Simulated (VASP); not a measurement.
Write the native input for VASP 6.6.1 that does the following.

* Task: single point
* Functional: PBE
* Potentials or basis: VASP PAW PBE potentials, release 64 (Cu, F)
* Cutoff: 520 eV
* k mesh: 6 × 4 × 4
* Occupations: gaussian, width 0.1 eV
* Spin: collinear spin, typed start
* Starting moments: [1.0, 1.0, 0.0, 0.0, 0.0, 0.0] μB
* Dipole correction: no
* Further INCAR settings: ALGO = Normal; EDIFF = 1e-07; NBANDS = 38

The structure of CuF2 lies in POSCAR:

```
CuF2
1.0
    3.2914214100      0.0000000000      0.0000000000
    0.0000000000      4.5233182900      0.0000000000
   -2.6904919100      0.0000000000      4.5735435500
Cu F
2 4
Direct
    0.5000000000      0.5000000000      0.5000000000
    0.5000000000      0.0000000000      0.0000000000
    0.7624279300      0.2007877800      0.7931126400
    0.2375720600      0.7007877800      0.7068873600
    0.7624279300      0.2992122200      0.2931126400
    0.2375720600      0.7992122200      0.2068873500
```

The cell is a database's computed one.

One way to write it, as run:

INCAR

```
SYSTEM = CuF2
ALGO     = Normal         ! electronic algorithm
EDIFF    = 1E-7           ! SCF threshold, eV
ENCUT    = 520            ! plane-wave cutoff, eV
GGA      = PE             ! functional
ISIF     = 2              ! what is computed and relaxed
ISMEAR   = 0              ! smearing method
ISPIN    = 2              ! spin polarisation
LASPH    = .True.         ! aspherical terms in the spheres
LCHARG   = .True.         ! write CHGCAR
LELF     = .True.         ! ELF
LMAXMIX  = 4              ! l up to which the mixer works
LORBIT   = 11             ! projections on sites
LREAL    = .False.        ! projectors in reciprocal space
LVHAR    = .True.       
LWAVE    = .False.        ! write WAVECAR
MAGMOM   = 1 1 0 0 0 0    ! initial moments
NBANDS   = 38             ! bands
NELM     = 150            ! most SCF steps
PREC     = Accurate       ! precision mode
SIGMA    = 0.1            ! smearing width, eV
```

KPOINTS

```
k-points
0
Gamma
  6 4 4
  0 0 0
```

Potentials or basis: VASP PAW PBE potentials, release 64 (Cu, F).

Run with:

```console
$ cat potpaw_PBE.64/Cu/POTCAR potpaw_PBE.64/F/POTCAR > POTCAR
$ mpirun -np 1 vasp_std > vasp.out
```

Results of the run:

| Item | Value |
| --- | --- |
| Pressure | 6.8 GPa |
| Largest force | 0.198 eV/Å |
| Band gap on the k mesh | none (metal or under the smearing width) |
| Net moment | 1.99 μB per cell |
| Site moments | Cu +0.73; F +0.13 μB |
| Valence electrons inside the program's atomic spheres | Cu 9.70; F 6.09 |

Caveat: the k mesh is coarse (spacing up to 0.37 Å⁻¹), so the values aren't converged; semilocal functionals often make such compounds metallic where correlation or magnetic order opens a gap, which also shifts bond lengths.

Run time: 3.2 min on 1 thread of Intel(R) Xeon(R) Platinum 8488C (Sapphire Rapids), with other jobs on the host, peak memory 0.3 GiB.
